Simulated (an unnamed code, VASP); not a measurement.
# Cross-check of MoSe2 between VASP and the unnamed code, part 2 of 2

Aim: how closely do two programs agree when they are given the same cell, functional and k mesh? Of the first pair: The structure shown is the start of the unnamed-code relaxation below; VASP solves that cell, so the two are compared at the walk's first step.

VASP 6.6.1 and the unnamed code.

So far. Step 6 (VASP: single point, PBE with D3(BJ), cell relaxed in …): The run ends at a pressure of 1.07 GPa, with forces up to 0.039 eV/Å.

**7. Side by side**

What differs besides the data sets and the points named for the pairs above, as far as they apply: the data sets hold 92 valence electrons in the unnamed code (on its PAW soft_1 files) and 52 in VASP; the cutoff is 420 eV in the unnamed code and 500 eV in VASP; the unnamed code's pressure holds a Pulay correction, VASP's none. Total energies have different zeros and are not compared.

Compared:

| quantity | unnamed code | VASP | difference |
| --- | --- | --- | --- |
| pressure (GPa) | 0.77 | 1.07 | -0.29 |
| gap on the k mesh (eV) | 0.803 | 0.798 | +0.004 |

The largest component of a force difference here is 39 meV/Å. A gap on the mesh is an upper bound, since the band edges may lie between its points.

**8. The unnamed code: relaxation, PBE with D3(BJ)**

The two programs are compared at the cell with which this relaxation starts, whose forces are those of its first step. The cell compared in this pair holds 120.17 Å³, against 116.61 Å³ for the pair before.

The structure compared here is the start of the unnamed-code relaxation; VASP solves that cell, so the two are compared at the walk's first step.

input.yaml reads:

```yaml
crystal:
  lattice:
    - [3.2932121833, 0.0, 0.0]
    - [-1.6466060917, 2.8520054108, 0.0]
    - [0.0, 0.0, 12.7940859735]
  atoms:
    - { symbol: Mo, position: [0.3333333333, 0.6666666667, 0.25] }
    - { symbol: Mo, position: [0.6666666667, 0.3333333333, 0.75] }
    - { symbol: Se, position: [0.3333333333, 0.6666666667, 0.6185111683] }
    - { symbol: Se, position: [0.6666666667, 0.3333333333, 0.1185111683] }
    - { symbol: Se, position: [0.3333333333, 0.6666666667, 0.8814888317] }
    - { symbol: Se, position: [0.6666666667, 0.3333333333, 0.3814888317] }
kpoints:
  mp_grid: { grid: [9, 9, 2] }
hamiltonian:
  xc: pbe
  dispersion: d3bj
  pseudopotentials: { kind: paw, paw: { folder: soft_1 } }
scf:
  occupations: { method: fixed }
output:
  forces: true
  stress: true
  eigenvalues: true
relax:
  adjacent_minimum: "off"
  f_tol: 0.001
  max_steps: 60
  cell: { stress_tol: 0.01, fix: [volume] }
```

Command:

```console
$ dft run input.yaml --threads 8 --pin off --max-ram 15360MiB --backend cpu --events-out ev --progress --plain --runs-dir out
```

Numbers of over 12 decimals in the logs are rounded to 6 here.

The log of the run:

```text
[...]
Crystal: 6 atoms, lattice volume = 120.165 Å³
Basis set: ecut = 420 eV, 2347 PW (Γ), exchange–correlation on 48×48×180 points (8 copies of the dense FFT grid, shifted against one another)
Bands: 56, of which v1, the nominal top of the filled ones, is band 46 counted from 1 (45 counted from 0)
Symmetry: 24 space group operations
[...]
k-points: 24 of 162
[...]
- [3.284737, 2.8793167146686967e-11, 0]
    - [-1.642369, 2.844666, 0]
    - [0, 0, 12.860191]
  atoms:
    - { symbol: Mo, position: [0.333333, 0.666667, 0.250000] }
    - { symbol: Mo, position: [0.666667, 0.333333, 0.750000] }
    - { symbol: Se, position: [0.333333, 0.666667, 0.619898] }
    - { symbol: Se, position: [0.666667, 0.333333, 0.119898] }
    - { symbol: Se, position: [0.333333, 0.666667, 0.880102] }
    - { symbol: Se, position: [0.666667, 0.333333, 0.380102] }
[key lines of the parts left out:]
SCF converged after 7 iterations
Free energy (F): -31795.280653 eV
Fermi energy:    12.214664 eV
P = ⅓ Tr σ = -0.6467 GPa (-6.467 kbar)
```

It took 7.8 s on 8 threads of Intel Xeon at 2.60GHz (Ice Lake), shared host; peak memory 0.76 GiB.

**9. VASP: single point, PBE with D3(BJ), start cell, pair 3**

The same cell, functional and mesh now go to VASP, with its own data sets.

INCAR reads:

```
SYSTEM = MoSe2
PREC = Accurate
ENCUT = 400
EDIFF = 1E-06
NELM = 120
ISMEAR = 0
SIGMA = 0.01
LREAL = .FALSE.
ALGO = Normal
GGA = PE
IVDW = 12
NBANDS = 32
LASPH = .TRUE.
LORBIT = 11
LWAVE = .FALSE.
LCHARG = .FALSE.
ISIF = 2
GGA_COMPAT = .FALSE.
EFERMI = MIDGAP
KPAR = 2
```

POSCAR reads:

```
MoSe2
1.0
    3.2932120000      0.0000000000      0.0000000000
   -1.6466060000      2.8520050000      0.0000000000
    0.0000000000      0.0000000000     12.7940860000
Mo Se
2 4
Direct
    0.3333333918      0.6666667835      0.2499999609
    0.6666666082      0.3333332165      0.7499999609
    0.3333333918      0.6666667835      0.6185111621
    0.6666666082      0.3333332165      0.1185111621
    0.3333333918      0.6666667835      0.8814888379
    0.6666666082      0.3333332165      0.3814888379
```

KPOINTS reads:

```
Automatic mesh
0
Gamma
9 9 2
0 0 0
```

PAW data sets: Mo_sv and Se (PBE family, release 64).

Command:

```console
$ mpirun -np 2 vasp_std
```

The log of the run:

```text
[... set-up lines as in an earlier step ...]
 entering main loop
       N       E                     dE             d eps       ncg     rms          rms(c)
DAV:   1     0.372485632070E+03    0.37249E+03   -0.25666E+04  1768   0.124E+03
DAV:   2    -0.215137521040E+02   -0.39400E+03   -0.38297E+03  1960   0.338E+02
DAV:   3    -0.414420309877E+02   -0.19928E+02   -0.19755E+02  1944   0.658E+01
DAV:   4    -0.418218918235E+02   -0.37986E+00   -0.37886E+00  1872   0.875E+00
[...]
DAV:  12    -0.398390642499E+02    0.20276E-04   -0.29664E-04  1952   0.978E-02    0.169E-02
DAV:  13    -0.398390796368E+02   -0.15387E-04   -0.41032E-05  1832   0.337E-02    0.145E-02
DAV:  14    -0.398390801101E+02   -0.47327E-06   -0.89769E-06  1784   0.157E-02
   1 F= -.42671470E+02 E0= -.42671470E+02  d E =0.000000E+00
```

Hardware: 2 MPI ranks of Intel Xeon Platinum 8488C (Sapphire Rapids), shared host.

From OUTCAR (step 9):

```text
 Edisp (eV)   -2.83239

  Total      -1.36637    -1.36637    -1.57279     0.00000     0.00000     0.00000
  in kB     -18.21794   -18.21794   -20.97017     0.00000     0.00000     0.00000
  external pressure =      -19.14 kB  Pullay stress =        0.00 kB

 POSITION                                       TOTAL-FORCE (eV/Angst)
 -----------------------------------------------------------------------------------
      0.00000      1.90134      3.19852        -0.000000      0.000000      0.000000
      1.64661      0.95067      9.59556         0.000000     -0.000000      0.000000
      0.00000      1.90134      7.91328        -0.000000     -0.000000      0.177355
      1.64661      0.95067      1.51624        -0.000000     -0.000000      0.177355
      0.00000      1.90134     11.27784        -0.000000     -0.000000     -0.177355
      1.64661      0.95067      4.88080         0.000000     -0.000000     -0.177355
 -----------------------------------------------------------------------------------
    total drift:                                0.000000      0.000126      0.001103

  FREE ENERGIE OF THE ION-ELECTRON SYSTEM (eV)
  ---------------------------------------------------
  free  energy   TOTEN  =       -42.6714696973 eV

  energy  without entropy=      -42.6714696973  energy(sigma->0) =      -42.67146970

[... 1 part as in an earlier step ...]

[... 2 further parts left out ...]
[key lines of the parts left out:]
E-fermi :   6.9681
```

The run ends at a pressure of -1.91 GPa, with forces up to 0.18 eV/Å.

**10. Differences**

What differs besides the data sets and the points named for the pairs above, as far as they apply: the data sets hold 92 valence electrons in the unnamed code (on its PAW soft_1 files) and 52 in VASP. Total energies have different zeros and are not compared.

Forces (eV/Å; atoms numbered as in POSCAR):

| atom | unnamed code x, y, z | VASP x, y, z |
| --- | --- | --- |
| Mo1 | 0.000, 0.000, 0.000 | 0.000, 0.000, 0.000 |
| Mo2 | 0.000, 0.000, 0.000 | 0.000, 0.000, 0.000 |
| Se3 | 0.000, 0.000, 0.216 | 0.000, 0.000, 0.177 |
| Se4 | 0.000, 0.000, 0.216 | 0.000, 0.000, 0.177 |
| Se5 | 0.000, 0.000, -0.216 | 0.000, 0.000, -0.177 |
| Se6 | 0.000, 0.000, -0.216 | 0.000, 0.000, -0.177 |

The forces differ by 18 meV/Å r.m.s., which is 21.9 % of the r.m.s. force of 0.084 eV/Å (both taken over all components).

**11. Results**

```yaml
r_m_s_force_difference_single_point_pbe_with_d3_bj_start_cell_pair_1: 20 meV/Å
r_m_s_force_difference_single_point_pbe_with_d3_bj_cell_relaxed_in_part_pair_2: 18 meV/Å
r_m_s_force_difference_single_point_pbe_with_d3_bj_start_cell_pair_3: 18 meV/Å
```

In words: The r.m.s. force difference is 20 meV/Å (single point, PBE with D3(BJ), start cell, pair 1), beyond the 12 meV/Å picked in this series as the mark of a large difference. The data sets hold unlike numbers of valence electrons (92 in the unnamed code and 52 in VASP), so part of the differences may come from the potentials. What causes the difference of the single point, PBE with D3(BJ), start cell, pair 1 pair stays open here. What causes the difference of the single point, PBE with D3(BJ), cell relaxed in part, pair 2 pair stays open here. What causes the difference of the single point, PBE with D3(BJ), start cell, pair 3 pair stays open here. 1 further pair of this series is not shown here. Such differences can come from data sets, numerical settings and the points named under the comparisons, not from the functional's error against experiment.

[Lines on the potential files, build, host, timing and source positions are cut from VASP's logs without a mark.]

[Logs are printed without paths, hosts, clocks, repeated set-up lines and the standing remarks that a program may print on its own settings, such as how far it seeks lower states.]

[Hosts, paths, dates, database ids (printed as entryN), source tags and the programs' standing remarks are cut or masked in the printed files.]

[VASP runs that did not converge can be left out without a line of their own.]
